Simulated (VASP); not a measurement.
# In16P16F (a cell with a defect) in VASP: electric field gradients with PBE

Aim: the electric field gradients of In16P16F (a cell with a defect) with PBE.

All numbers are computed with VASP 6.6.1; they aren't measurements. Logs are shortened: lines on timing, memory, paths and dates and some standing lists are left out, and cuts for length are marked.

## (1) The cell of the first run

The cell holds a defect, 33 atoms: a = 10.233 Å, b = 10.233 Å, c = 10.233 Å, α = 109.47°, β = 109.47°, γ = 109.47°.

## (2) Electric field gradients, PBE, collinear spin

INCAR

```
SYSTEM = In16P16F
PREC = Accurate
ENCUT = 520
EDIFF = 1E-8
ISMEAR = 0
SIGMA = 0.01
LREAL = .FALSE.
LASPH = .TRUE.
NELM = 200
ALGO = Normal
ISIF = 2
LWAVE = .FALSE.
LCHARG = .FALSE.
ISPIN = 2
MAGMOM = 0 0 0.01 0.01 0.01 0 0 0 0 0 0 0 0 0 0 0.01 0.06 0.04 0.06 0.04 0.06 0.01 0.01 0.06 0.01 0.04 0.01 0.04 0.01 0.01 0.06 0.06 0.01
LORBIT = 11
NUPDOWN = 1.0
GGA = PE
LEFG = .TRUE.
NBANDS = 174
GGA_COMPAT = .FALSE.
NCORE = 4
```

KPOINTS

```
Automatic mesh
0
Gamma
  1 1 1
  0.25 0.25 0.25
```

POSCAR

```
In16P16F
1.0
   -5.9082634705      5.9082634705     -5.9082634705
    5.9082634705      5.9082634705      5.9082634705
    5.9082634705     -5.9082634705     -5.9082634705
In P F
16 16 1
Direct
    0.0000000000      0.0003425594      0.0035648609
    0.0000000000      0.2535648609      0.7503425594
    0.0000000000      0.5115191841      0.5000000000
    0.0000000000      0.7500000000      0.2615191841
    0.2384808159     -0.0115191841      0.7384808159
    0.2503425594      0.2535648609      0.5000000000
    0.2532223015      0.4996574406      0.2496574406
    0.2503425594      0.7500000000      0.0035648609
    0.5035648609      0.0003425594      0.5000000000
    0.4964351391      0.2464351391      0.2467776985
    0.4964351391      0.4967776985     -0.0035648609
    0.5035648609      0.7500000000      0.7503425594
    0.7496574406      0.0032223015      0.2496574406
    0.7467776985      0.2464351391     -0.0035648609
    0.7496574406      0.4996574406      0.7532223015
    0.7615191841      0.7500000000      0.5000000000
    0.0000000000      0.0072612770      0.7572612770
    0.0000000000      0.2534817166      0.5000000000
    0.0000000000      0.4927387230      0.2427387230
    0.0000000000      0.7500000000      0.0034817166
    0.2572612770      0.0072612770      0.5000000000
    0.2500000000      0.2500000000      0.2500000000
    0.2500000000      0.5000000000      0.0000000000
    0.2572612770      0.7500000000      0.7572612770
    0.5000000000      0.0000000000      0.2500000000
    0.4965182834      0.2465182834     -0.0034817166
    0.5000000000      0.5000000000      0.7500000000
    0.5034817166      0.7500000000      0.5000000000
    0.7500000000      0.0000000000      0.0000000000
    0.7500000000      0.2500000000      0.7500000000
    0.7427387230      0.4927387230      0.5000000000
    0.7427387230      0.7500000000      0.2427387230
    0.0000000000      0.7500000000      0.5000000000
```

Potentials or basis: VASP PAW PBE potentials, release 64 (In_d, P, F).

Run with:

```console
$ cat potpaw_PBE.64/In_d/POTCAR potpaw_PBE.64/P/POTCAR potpaw_PBE.64/F/POTCAR > POTCAR
$ mpirun -np 4 vasp_std > vasp.out
```

OUTCAR:

```text
SYSTEM = In16P16F
   PREC = Accurate
   ENCUT = 520
   EDIFF = 1E-8
   ISMEAR = 0
   LREAL = .FALSE.
   LASPH = .TRUE.
   NELM = 200
   ISIF = 2
   ISPIN = 2
   LORBIT = 11
   NUPDOWN = 1.0
   GGA = PE

 ion  position               nearest neighbor table
   1  0.000  0.000  0.004-  17 2.55  22 2.55  29 2.55  20 2.56
   2  0.000  0.254  0.750-  17 2.55  23 2.55  30 2.55  18 2.56
   3  0.000  0.512  0.500-  33 2.44  24 2.57  31 2.57  19 2.57  18 2.64  16 3.99   4 3.99   5 3.99

   4  0.000  0.750  0.262-  33 2.44  21 2.57  32 2.57  19 2.57  20 2.64  16 3.99   3 3.99   5 3.99
[... 18 lines left out ...]
  20  0.000  0.750  0.003-  15 2.56   8 2.56   1 2.56   4 2.64
  21  0.257  0.007  0.500-   6 2.55   9 2.55   4 2.57   5 2.57
  22  0.250  0.250  0.250-   7 2.55   6 2.55   1 2.55  10 2.55
[... 9 lines left out ...]
  32  0.743  0.750  0.243-  11 2.55  13 2.55   4 2.57  16 2.57
  33  0.000  0.750  0.500-   3 2.44   4 2.44   5 2.44  16 2.44

  LATTYP: Found a body centered cubic cell.
 ALAT       =    11.8165269410

  Lattice vectors:

 A1 = (  -5.9082634705,   5.9082634705,  -5.9082634705)
 A2 = (   5.9082634705,   5.9082634705,   5.9082634705)
 A3 = (   5.9082634705,  -5.9082634705,  -5.9082634705)

Analysis of symmetry for initial positions (statically):
=====================================================================
 Subroutine PRICEL returns:
 Original cell was already a primitive cell.

 Routine SETGRP: Setting up the symmetry group for a
 body centered cubic supercell.

 Subroutine GETGRP returns: Found 24 space group operations
 (whereof  2 operations were pure point group operations)
 out of a pool of 48 trial point group operations.

The static configuration has the point symmetry C_1h.
 The point group associated with its full space group is T_d .

Analysis of symmetry for dynamics (positions and initial velocities):
=====================================================================
 Subroutine PRICEL returns:
 Original cell was already a primitive cell.

 Routine SETGRP: Setting up the symmetry group for a
 body centered cubic supercell.

 Subroutine GETGRP returns: Found 24 space group operations
 (whereof  2 operations were pure point group operations)
 out of a pool of 48 trial point group operations.

The dynamic configuration has the point symmetry C_1h.
 The point group associated with its full space group is T_d .

Analysis of structural, dynamic, and magnetic symmetry:
=====================================================================
 Subroutine PRICEL returns:
 Original cell was already a primitive cell.

 Routine SETGRP: Setting up the symmetry group for a
 body centered cubic supercell.

 Subroutine GETGRP returns: Found 24 space group operations
 (whereof  2 operations were pure point group operations)
 out of a pool of 48 trial point group operations.

The overall configuration has the point symmetry C_1h.
 The point group associated with its full space group is T_d .

 Subroutine INISYM returns: Found 24 space group operations
 (whereof  2 operations are pure point group operations),
 and found     1 'primitive' translations

----------------------------------------------------------------------------------------

                                     Primitive cell

  volume of cell :     824.9727

  direct lattice vectors                    reciprocal lattice vectors
    -5.908263470  5.908263470 -5.908263470     0.000000000  0.084627235 -0.084627235
     5.908263470  5.908263470  5.908263470     0.084627235  0.084627235  0.000000000
     5.908263470 -5.908263470 -5.908263470     0.084627235  0.000000000 -0.084627235

  length of vectors
    10.233412515 10.233412515 10.233412515     0.119680983  0.119680983  0.119680983

  position of ions in fractional coordinates (direct lattice)
     0.000000000  0.000342559  0.003564861
     0.000000000  0.253564861  0.750342559
     0.000000000  0.511519184  0.500000000
     0.000000000  0.750000000  0.261519184
     0.238480816  0.988480816  0.738480816
     0.250342559  0.253564861  0.500000000
[... 156 lines left out ...]
  free energy    TOTEN  =      -136.27434721 eV

  energy without entropy =     -136.26663409  energy(sigma->0) =     -136.27049065

 E-fermi :   4.5743     XC(G=0):  -9.2232

 val. band max:        4.5712291841   @ k =   0.2500   0.2500   0.2500
 cond. band min:       6.7682218917   @ k =   0.2500   0.2500   0.2500
 fundamental gap:      2.1969927076
 Fermi energy:         4.6100079983

 spin component 1

 k-point     1 :       0.2500    0.2500    0.2500
  band No.  band energies     occupation
      1     -17.7941      1.00000
      2      -9.3239      1.00000
      3      -9.3239      1.00000
      4      -9.3239      1.00000
      5      -9.3172      1.00000
      6      -9.3172      1.00000
[... 151 lines left out ...]
    158       7.5408      0.00000
    159       7.5953      0.00000
 Fermi energy:         4.5742748410

 spin component 2

 k-point     1 :       0.2500    0.2500    0.2500
  band No.  band energies     occupation
      1     -17.7768      1.00000
      2      -9.3215      1.00000
      3      -9.3215      1.00000
      4      -9.3215      1.00000
      5      -9.3126      1.00000
      6      -9.3126      1.00000
[... 151 lines left out ...]
    158       7.5540      0.00000
    159       7.6135      0.00000
 [bands above 159 left out]

------------------------ aborting loop because EDIFF is reached ----------------------------------------

  FORCE on cell =-STRESS in cart. coord.  units (eV):
  Direction    XX          YY          ZZ          XY          YZ          ZX
  --------------------------------------------------------------------------------------
  -------------------------------------------------------------------------------------
  Total       11.7545400     11.7545400     11.7545400     -0.0000000     -0.0000000     -0.0000000
  in kB       22.8284627     22.8284627     22.8284627     -0.0000000     -0.0000000     -0.0000000
  external PRESSURE =      22.8284627 kB  Pullay stress =       0.0000000 kB

 VOLUME and BASIS-vectors are now :
 -----------------------------------------------------------------------------
  energy-cutoff  :      520.00
  volume of cell :      824.97
      direct lattice vectors                 reciprocal lattice vectors
    -5.908263470  5.908263470 -5.908263470     0.000000000  0.084627235 -0.084627235
     5.908263470  5.908263470  5.908263470     0.084627235  0.084627235  0.000000000
     5.908263470 -5.908263470 -5.908263470     0.084627235  0.000000000 -0.084627235

 POSITION                                       TOTAL-FORCE (eV/Angst)
 -----------------------------------------------------------------------------------
      0.02309     -0.01904     -0.01904        -0.009078     -0.017314     -0.017314
      5.93135     -2.93509     -2.93509        -0.009078      0.017314      0.017314
      5.97632      0.06806      0.06806         0.015243      0.015243      0.015243
      5.97632      2.88607      2.88607         0.015243     -0.015243     -0.015243
      8.79434      2.88607      0.06806        -0.015243     -0.015243      0.015243
      2.97317      0.02309     -2.93509         0.017314     -0.009078      0.017314
[... 25 lines left out ...]
      1.47707      7.38533     -1.39126        -0.000000      0.000000     -0.006062
      7.38533      1.47707      1.47707        -0.000000      0.000000     -0.000000
 -----------------------------------------------------------------------------------
    total drift:                               -0.000010     -0.000024      0.000010

  FREE ENERGIE OF THE ION-ELECTRON SYSTEM (eV)
  ---------------------------------------------------
  free  energy   TOTEN  =      -136.2743472053 eV

  energy  without entropy=     -136.2666340893  energy(sigma->0) =     -136.27049065

 Electric field gradients (V/A^2)
---------------------------------------------------------------------
 ion       V_xx      V_yy      V_zz      V_xy      V_xz      V_yz
---------------------------------------------------------------------
   1       4.223    -2.112    -2.111    -3.530    -3.528     3.228
   2       4.223    -2.111    -2.112     3.528     3.530     3.228
   3       0.000     0.000    -0.000    32.857    32.859    32.859
   4       0.000    -0.000     0.000   -32.859   -32.857    32.859
   5      -0.000    -0.000     0.000    32.857   -32.857   -32.857
   6      -2.111     4.223    -2.112     3.528     3.228     3.530
[... 25 lines left out ...]
  32       5.775     5.775   -11.550     1.312    -0.000    -0.000
  33      -0.000     0.000     0.000     0.005    -0.005    -0.005
---------------------------------------------------------------------

 Electric field gradients after diagonalization (V/A^2)
 (convention: |V_zz| > |V_xx| > |V_yy|)
----------------------------------------------------------------------
 ion       V_xx      V_yy      V_zz     asymmetry (V_yy - V_xx)/ V_zz
----------------------------------------------------------------------
   1      -5.339    -2.557     7.896       0.352
   2      -5.339    -2.557     7.896       0.352
   3     -32.860   -32.857    65.717       0.000
   4     -32.860   -32.857    65.717       0.000
   5     -32.857   -32.857    65.714       0.000
   6      -5.339    -2.557     7.896       0.352
[... 25 lines left out ...]
  32       7.087     4.462   -11.550       0.227
  33      -0.005    -0.005     0.010       0.000
----------------------------------------------------------------------

           NMR quadrupolar parameters

 Cq : quadrupolar parameter    Cq=e*Q*V_zz/h
 eta: asymmetry parameters     (V_yy - V_xx)/ V_zz
 Q  : nuclear electric quadrupole moment in mb (millibarn)
----------------------------------------------------------------------
 ion       Cq(MHz)       eta       Q (mb)
----------------------------------------------------------------------
   1       0.019       0.352       1.000
   2       0.019       0.352       1.000
   3       0.159       0.000       1.000
   4       0.159       0.000       1.000
   5       0.159       0.000       1.000
   6       0.019       0.352       1.000
[... 25 lines left out ...]
  32      -0.028       0.227       1.000
  33       0.000       0.000       1.000
----------------------------------------------------------------------

 total charge

# of ion       s       p       d       tot
------------------------------------------
    1        0.820   0.756   9.899  11.475
    2        0.820   0.756   9.899  11.475
    3        0.803   0.688   9.910  11.400
    4        0.803   0.688   9.910  11.400
    5        0.803   0.688   9.910  11.400
    6        0.820   0.756   9.899  11.475
[... 25 lines left out ...]
   32        1.030   1.490   0.000   2.520
   33        1.749   4.335   0.000   6.084
--------------------------------------------------
tot         31.241  40.044 158.431 229.716

 magnetization (x)

# of ion       s       p       d       tot
------------------------------------------
    1       -0.001   0.003   0.002   0.004
    2       -0.001   0.003   0.002   0.004
    3       -0.002   0.009   0.005   0.012
    4       -0.002   0.009   0.005   0.012
    5       -0.002   0.009   0.005   0.012
    6       -0.001   0.003   0.002   0.004
[... 25 lines left out ...]
   32        0.001   0.041   0.000   0.042
   33        0.000   0.009   0.000   0.009
--------------------------------------------------
tot         -0.010   0.510   0.045   0.544
```

It took 5.1 min on 4 MPI ranks of AMD EPYC 7R43 (Zen 3), shared host; peak memory 0.45 GiB.

What came out:

```
Free energy                                           : -136.2743 eV
Pressure                                              : 2.3 GPa
Largest force                                         : 0.026 eV/Å
Net moment                                            : 1.00 μB per cell
Site moments                                          : In +0.00, +0.01 (each value once); P +0.04, +0.03, +0.01 (each value once); F +0.01 μB
Largest electric field gradient by atom               : In +7.9, +65.7 (each value once); P -11.5, +6.5, -11.6, -2.8 (each value once); F +0.0 V/Å²
Valence electrons inside the program's atomic spheres : In 11.47, 11.40 (each value once); P 2.52, 2.51, 2.53 (each value once); F 6.08
```

Forces on the atoms (eV/Å):
```
In  -0.009 -0.017 -0.017
In  -0.009  0.017  0.017
In   0.015  0.015  0.015
In   0.015 -0.015 -0.015
In  -0.015 -0.015  0.015
In   0.017 -0.009  0.017
In   0.009  0.017 -0.017
In   0.017 -0.017  0.009
In  -0.017 -0.009 -0.017
In  -0.017  0.009  0.017
In  -0.017 -0.017 -0.009
In  -0.017  0.017  0.009
In   0.017  0.017 -0.009
In   0.009 -0.017  0.017
In   0.017  0.009 -0.017
In  -0.015  0.015 -0.015
P   -0.006  0.000  0.000
P   -0.012 -0.012 -0.012
P    0.006  0.000  0.000
P   -0.012  0.012  0.012
P    0.000 -0.006  0.000
P    0.000  0.000  0.000
P    0.000  0.000  0.000
P    0.000  0.000  0.006
P    0.000  0.000  0.000
P    0.012  0.012 -0.012
P    0.000  0.000  0.000
P    0.012 -0.012  0.012
P    0.000  0.000  0.000
P    0.000  0.000  0.000
P    0.000  0.006  0.000
P    0.000  0.000 -0.006
F    0.000  0.000  0.000
```

Electric field gradients, principal values (V/Å²):
```csv
atom,least,middle,greatest (by size)
1 In,-2.557,-5.339,7.896
2 In,-2.557,-5.339,7.896
3 In,-32.857,-32.860,65.717
4 In,-32.857,-32.860,65.717
5 In,-32.857,-32.857,65.714
6 In,-2.557,-5.339,7.896
7 In,-2.559,-5.337,7.897
8 In,-2.557,-5.339,7.896
9 In,-2.557,-5.339,7.896
10 In,-2.558,-5.338,7.896
11 In,-2.558,-5.338,7.896
12 In,-2.557,-5.339,7.896
13 In,-2.559,-5.337,7.897
14 In,-2.558,-5.338,7.896
15 In,-2.559,-5.337,7.897
16 In,-32.857,-32.860,65.717
17 P,4.463,7.086,-11.549
18 P,-3.261,-3.264,6.525
19 P,4.462,7.087,-11.550
20 P,-3.261,-3.264,6.525
21 P,4.463,7.086,-11.549
22 P,1.414,1.414,-2.828
23 P,1.414,1.414,-2.828
24 P,4.463,7.086,-11.549
25 P,1.414,1.414,-2.828
26 P,-3.262,-3.262,6.524
27 P,1.414,1.414,-2.828
28 P,-3.261,-3.264,6.525
29 P,1.414,1.414,-2.828
30 P,1.414,1.414,-2.828
31 P,4.462,7.087,-11.550
32 P,4.462,7.087,-11.550
33 F,-0.005,-0.005,0.010
```

Caveat: the k points lie up to 0.75 Å⁻¹ apart; without QUAD_EFG the Cq values of the log hold for a quadrupole moment of 1 mb, not for the nuclei; spin-orbit coupling is left out, which moves the levels of the heavy elements; the total moment is fixed, so each spin has its own Fermi level.
